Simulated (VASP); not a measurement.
# ZrSc (P-6m2) in VASP: single point with r2SCAN

Aim: the single point of ZrSc with r2SCAN.

Everything below comes from runs of VASP 6.6.1. Logs are shortened: lines on timing, memory, paths and dates and some standing lists are left out, and cuts for length are marked.

## (1) The cell of the first run

Symmetry: P-6m2, No. 187, hexagonal system. Conventional cell: a = 3.283 Å, b = 3.283 Å, c = 5.155 Å, α = 90.00°, β = 90.00°, γ = 120.00°. Within 4.2 Å of Zr (site symmetry -6m2) lie 6 Sc at 3.20 Å and 6 Zr at 3.28 Å. Within 4.2 Å of Sc (site symmetry -6m2) lie 6 Zr at 3.20 Å and 6 Sc at 3.28 Å.

## (2) Single point, r2SCAN

The input, POSCAR:

```
ZrSc
1.0
    3.2828456728      0.0000000000      0.0000000000
   -1.6414228364      2.8430277493      0.0000000000
    0.0000000000      0.0000000000      5.1550053600
Zr Sc
1 1
Direct
    0.6666666700      0.3333333300      0.0000000000
    0.0000000000      0.0000000000      0.5000000000
```

The input, INCAR.step1:

```
SYSTEM = ZrSc
  PREC = Accurate
  ENCUT = 550
  ISMEAR = 0
  SIGMA = 0.1
  LREAL = .False.
  LASPH = .True.
  NELM = 120
  NBANDS = 18
  GGA = PE
  ALGO = Normal
  EDIFF = 1E-5
  LWAVE = .True.
  LCHARG = .False.
  GGA_COMPAT = .False.
```

The input, INCAR.step2:

```
SYSTEM = ZrSc
  PREC = Accurate
  ENCUT = 550
  EDIFF = 1E-6
  ISMEAR = 0
  SIGMA = 0.1
  LREAL = .False.
  LASPH = .True.
  NELM = 120
  ALGO = Normal
  ISIF = 2
  LWAVE = .False.
  LCHARG = .False.
  METAGGA = R2SCAN
  LMIXTAU = .True.
  NBANDS = 18
  ISTART = 1
  GGA_COMPAT = .False.
```

The input, KPOINTS:

```
Automatic mesh
0
Gamma
  6 6 4
  0 0 0
```

Potentials or basis: VASP PAW PBE potentials, release 64 (Zr_sv, Sc_sv).

Launch:

```console
$ cat potpaw_PBE.64/Zr_sv/POTCAR potpaw_PBE.64/Sc_sv/POTCAR > POTCAR
$ cp INCAR.step1 INCAR
$ mpirun -np 1 vasp_std > vasp.out
$ cp INCAR.step2 INCAR
$ mpirun -np 1 vasp_std > vasp.out
```

OUTCAR:

```text
SYSTEM = ZrSc
   PREC = Accurate
   ENCUT = 550
   EDIFF = 1E-6
   ISMEAR = 0
   LREAL = .False.
   LASPH = .True.
   NELM = 120
   ISIF = 2
   METAGGA = R2SCAN
   ISTART = 1

 ion  position               nearest neighbor table
   1  0.667  0.333  0.000-   2 3.20   2 3.20   2 3.20   2 3.20   2 3.20   2 3.20
   2  0.000  0.000  0.500-   1 3.20   1 3.20   1 3.20   1 3.20   1 3.20   1 3.20

  LATTYP: Found a hexagonal cell.
 ALAT       =     3.2828456728
 C/A-ratio  =     1.5702856222

  Lattice vectors:

 A1 = (   3.2828456728,   0.0000000000,   0.0000000000)
 A2 = (  -1.6414228364,   2.8430277493,   0.0000000000)
 A3 = (   0.0000000000,   0.0000000000,   5.1550053600)

Analysis of symmetry for initial positions (statically):
=====================================================================
 Subroutine PRICEL returns:
 Original cell was already a primitive cell.

 Routine SETGRP: Setting up the symmetry group for a
 hexagonal supercell.

 Subroutine GETGRP returns: Found 12 space group operations
 (whereof 12 operations were pure point group operations)
 out of a pool of 24 trial point group operations.

The static configuration has the point symmetry D_3h.

Analysis of symmetry for dynamics (positions and initial velocities):
=====================================================================
 Subroutine PRICEL returns:
 Original cell was already a primitive cell.

 Routine SETGRP: Setting up the symmetry group for a
 hexagonal supercell.

 Subroutine GETGRP returns: Found 12 space group operations
 (whereof 12 operations were pure point group operations)
 out of a pool of 24 trial point group operations.

The dynamic configuration has the point symmetry D_3h.

 Subroutine INISYM returns: Found 12 space group operations
 (whereof 12 operations are pure point group operations),
 and found     1 'primitive' translations

----------------------------------------------------------------------------------------

                                     Primitive cell

  volume of cell :      48.1128

  direct lattice vectors                    reciprocal lattice vectors
     3.282845673  0.000000000  0.000000000     0.304613771  0.175868843  0.000000000
    -1.641422836  2.843027749  0.000000000     0.000000000  0.351737685  0.000000000
     0.000000000  0.000000000  5.155005360     0.000000000  0.000000000  0.193986219

  length of vectors
     3.282845673  3.282845673  5.155005360     0.351737685  0.351737685  0.193986219

  position of ions in fractional coordinates (direct lattice)
     0.666666670  0.333333330  0.000000000
     0.000000000  0.000000000  0.500000000

  ion indices of the primitive-cell ions
   primitive index   ion index
                 1           1
                 2           2

----------------------------------------------------------------------------------------

 KPOINTS: Automatic mesh

Automatic generation of k-mesh.
 Grid dimensions read from file:
 generate k-points for:    6    6    4

 Generating k-lattice:

  Cartesian coordinates                     Fractional coordinates (reciprocal lattice)
     0.050768962  0.029311474  0.000000000     0.166666667  0.000000000  0.000000000
     0.000000000  0.058622948  0.000000000     0.000000000  0.166666667  0.000000000
     0.000000000  0.000000000  0.048496555     0.000000000  0.000000000  0.250000000

  Length of vectors
     0.058622948  0.058622948  0.048496555

  Shift w.r.t. Gamma in fractional coordinates (k-lattice)
     0.000000000  0.000000000  0.000000000

 Subroutine IBZKPT returns following result:
 ===========================================

 Found     21 irreducible k-points:

 Following reciprocal coordinates:
            Coordinates               Weight
  0.000000  0.000000  0.000000      1.000000
  0.166667  0.000000  0.000000      6.000000
  0.333333  0.000000  0.000000      6.000000
  0.500000  0.000000  0.000000      3.000000
  0.166667  0.166667  0.000000      6.000000
  0.333333  0.166667  0.000000     12.000000
[... 13 lines left out ...]
  0.333333  0.166667  0.500000     12.000000
  0.333333  0.333333  0.500000      2.000000
   k-points           NKPTS =     21   k-points in BZ     NKDIM =     21   number of bands    NBANDS=     18
   number of dos      NEDOS =    301   number of ions     NIONS =      2
   total plane-waves  NPLWV =  31360
   dimension x,y,z NGX =    28 NGY =   28 NGZ =   40
   dimension x,y,z NGXF=    56 NGYF=   56 NGZF=   80
   ions per type =               1   1
   NGX,Y,Z   is equivalent  to a cutoff of  14.18, 14.18, 12.90 a.u.
   NGXF,Y,Z  is equivalent  to a cutoff of  28.36, 28.36, 25.80 a.u.
 SYSTEM =  ZrSc
   PREC   = accura    normal or accurate (medium, high low for compatibility)
   ISTART =      1    job   : 0-new  1-cont  2-samecut
   ICHARG =      0    charge: 1-file 2-atom 10-const
   ISPIN  =      1    spin polarized calculation?
   LNONCOLLINEAR =      F non collinear calculations
   LSORBIT =      F    spin-orbit coupling
   LASPH  =      T    aspherical Exc in radial PAW
   ENCUT  =  550.0 eV  40.42 Ry    6.36 a.u.   6.28  6.28  9.86*2*pi/ulx,y,z
   NELM   =    120;   NELMIN=  2; NELMDL=  0     # of ELM steps
   EDIFF  = 0.1E-05   stopping-criterion for ELM
   LREAL  =      F    real-space projection
   EDIFFG = 0.1E-04   stopping-criterion for IOM
   NSW    =      0    number of steps for IOM
   IBRION =     -1    ionic relax: 0-MD 1-quasi-New 2-CG
   NFREE  =      0    steps in history (QN), initial steepest desc. (CG)
   ISIF   =      2    stress and relaxation
   ISYM   =      2    0-nonsym 1-usesym 2-fastsym
   POTIM  = 0.5000    time-step for ionic-motion
   TEBEG  =    0.0;   TEEND  =   0.0 temperature during run
   PSTRESS=    0.0 pullay stress
   NELECT =      23.0000    total number of electrons
   NUPDOWN=      -1.0000    fix difference up-down
   EMIN   =  10.00;   EMAX   =-10.00  energy-range for DOS
   EFERMI =   0.00;   METHOD = LEGACY
   ISMEAR =     0;   SIGMA  =   0.10  broadening in eV -4-tet -1-fermi 0-gaus
   EFERMI_NEDOS =   21; number of points for ismear=-14 and -15
   IALGO  =     38    algorithm
   IMIX   =      4    mixing-type and parameters
     AMIX     =   0.40;   BMIX     =  1.00
     AMIX_MAG =   1.60;   BMIX_MAG =  1.00
  volume/ion in A,a.u.               =      24.06       162.34
  Fermi-wavevector in a.u.,A,eV,Ry     =   1.280061  2.418964 22.293898  1.638555
  Thomas-Fermi vector in A             =   2.412510
   LORBIT       =      0    0 simple, 1 ext, 2 COOP (PROOUT), +10 PAW based schemes
   METAGGA = R2SCAN    functional components
   LHFCALC =     F    Hartree Fock is set to
   AEXX    =    0.0000 exact exchange contribution
   IVDW    =     0    specifies the selected vdW correction
   LEPSILON=     F    determine dielectric tensor
   LRPA    =     F    only Hartree local field effects (RPA)
 non-spin polarized calculation
 Gauss-broadening in eV      SIGMA  =   0.10
  energy-cutoff  :      550.00
  volume of cell :       48.11
 maximum number of plane-waves:      1428
 NGX is ok and might be reduce to    28
   NGX = 13   NGY = 13   NGZ = 19

 number of electron      23.0000001 magnetization

 Free energy of the ion-electron system (eV)
  ---------------------------------------------------
  ext. energy  EPLUGINS =         0.00000000
  ---------------------------------------------------
  free energy    TOTEN  =       -34.11051889 eV

  energy without entropy =      -34.09719143  energy(sigma->0) =      -34.10385516

 E-fermi :   6.1419     XC(G=0): -11.2560

 val. band max:        6.1140618878   @ k =   0.5000   0.0000   0.5000
 cond. band min:       6.1700095931   @ k =   0.3333   0.0000   0.2500
 fundamental gap:      0.0559477053
 Fermi energy:         6.1418651936

 k-point     1 :       0.0000    0.0000    0.0000
  band No.  band energies     occupation
      1     -45.2407      2.00000
      2     -44.1793      2.00000
      3     -22.9990      2.00000
      4     -22.7473      2.00000
      5     -22.7473      2.00000
      6     -21.5181      2.00000
[... 10 lines left out ...]
     17       8.7533      0.00000
     18       8.7533      0.00000

 k-point     2 :       0.1667    0.0000    0.0000
  band No.  band energies     occupation
      1     -45.2303      2.00000
      2     -44.1613      2.00000
      3     -22.9702      2.00000
      4     -22.8240      2.00000
      5     -22.7656      2.00000
      6     -21.5147      2.00000
[... 10 lines left out ...]
     17       8.6354      0.00000
     18       8.8396      0.00000

 k-point     3 :       0.3333    0.0000    0.0000
  band No.  band energies     occupation
      1     -45.2097      2.00000
      2     -44.1252      2.00000
      3     -22.9751      2.00000
      4     -22.9119      2.00000
      5     -22.8020      2.00000
      6     -21.6200      2.00000
[... 10 lines left out ...]
     17       9.8066      0.00000
     18      10.2156      0.00000

 k-point     4 :       0.5000    0.0000    0.0000
  band No.  band energies     occupation
      1     -45.1993      2.00000
      2     -44.1069      2.00000
      3     -23.0496      2.00000
      4     -22.8824      2.00000
      5     -22.8202      2.00000
      6     -21.7681      2.00000
[... 312 lines left out ...]
      4     -22.9085      2.00000
      5     -22.8060      2.00000
      6     -21.5326      2.00000
[... 10 lines left out ...]
     17      10.1897      0.00000
     18      10.2722      0.00000

 k-point    20 :       0.3333    0.1667    0.5000
  band No.  band energies     occupation
      1     -45.1990      2.00000
      2     -44.1072      2.00000
      3     -23.0291      2.00000
      4     -22.9030      2.00000
      5     -22.8594      2.00000
      6     -21.6645      2.00000
[... 10 lines left out ...]
     17      10.5524      0.00000
     18      10.7722      0.00000

 k-point    21 :       0.3333    0.3333    0.5000
  band No.  band energies     occupation
      1     -45.1941      2.00000
      2     -44.0977      2.00000
      3     -22.9851      2.00000
      4     -22.9529      2.00000
      5     -22.8987      2.00000
      6     -21.5819      2.00000
[... 10 lines left out ...]
     17      10.3030      0.00000
     18      10.5752      0.00000

------------------------ aborting loop because EDIFF is reached ----------------------------------------

  FORCE on cell =-STRESS in cart. coord.  units (eV):
  Direction    XX          YY          ZZ          XY          YZ          ZX
  --------------------------------------------------------------------------------------
  -------------------------------------------------------------------------------------
  Total       -0.0982656     -0.0982656     -0.1810096      0.0000000      0.0000000      0.0000000
  in kB       -3.2722864     -3.2722864     -6.0276994      0.0000000      0.0000000      0.0000000
  external PRESSURE =      -4.1907574 kB  Pullay stress =       0.0000000 kB

 VOLUME and BASIS-vectors are now :
 -----------------------------------------------------------------------------
  energy-cutoff  :      550.00
  volume of cell :       48.11
      direct lattice vectors                 reciprocal lattice vectors
     3.282845673  0.000000000  0.000000000     0.304613771  0.175868843  0.000000000
    -1.641422836  2.843027749  0.000000000     0.000000000  0.351737685  0.000000000
     0.000000000  0.000000000  5.155005360     0.000000000  0.000000000  0.193986219

 POSITION                                       TOTAL-FORCE (eV/Angst)
 -----------------------------------------------------------------------------------
      1.64142      0.94768      0.00000        -0.000000      0.000000      0.000000
      0.00000      0.00000      2.57750         0.000000      0.000000      0.000000
 -----------------------------------------------------------------------------------
    total drift:                               -0.000029      0.000017     -0.000000

  FREE ENERGIE OF THE ION-ELECTRON SYSTEM (eV)
  ---------------------------------------------------
  free  energy   TOTEN  =       -34.1105188940 eV

  energy  without entropy=      -34.0971914263  energy(sigma->0) =      -34.10385516
```

Run time: 55 s. Hardware: 1 thread of Intel Xeon 8481C, shared host; peak memory 0.19 GiB.

Results:

```
Free energy            : -34.1105 eV
Pressure               : -0.4 GPa
Band gap on the k mesh : zero (an odd number of electrons rules out a gap without spin polarisation)
```

Levels at points of the mesh, in eV from the Fermi level:
| k point | band 9 | band 10 | band 11 | band 12 | band 13 | band 14 | band 15 | band 16 |
| --- | --- | --- | --- | --- | --- | --- | --- | --- |
| (0.00, 0.00, 0.00) | -5.63 | -2.37 | 0.86 | 1.46 | 1.46 | 1.86 | 2.23 | 2.23 |
| (0.50, 0.00, 0.00) | -2.26 | -1.51 | -1.38 | -0.41 | 1.28 | 1.35 | 2.03 | 4.28 |
| (0.00, 0.00, 0.50) | -4.05 | -3.75 | 0.23 | 1.15 | 1.26 | 1.26 | 1.66 | 1.66 |
| (0.50, 0.00, 0.50) | -2.21 | -2.17 | -0.39 | -0.03 | 1.37 | 1.61 | 2.59 | 2.68 |

Caveat: the k points lie up to 0.37 Å⁻¹ apart, too coarse for converged energies and pressures of a metal; the PAW data sets were made with another functional, which shifts forces and pressure a little.

The gap in the log of VASP goes by the Fermi energy; the results here count the filled bands.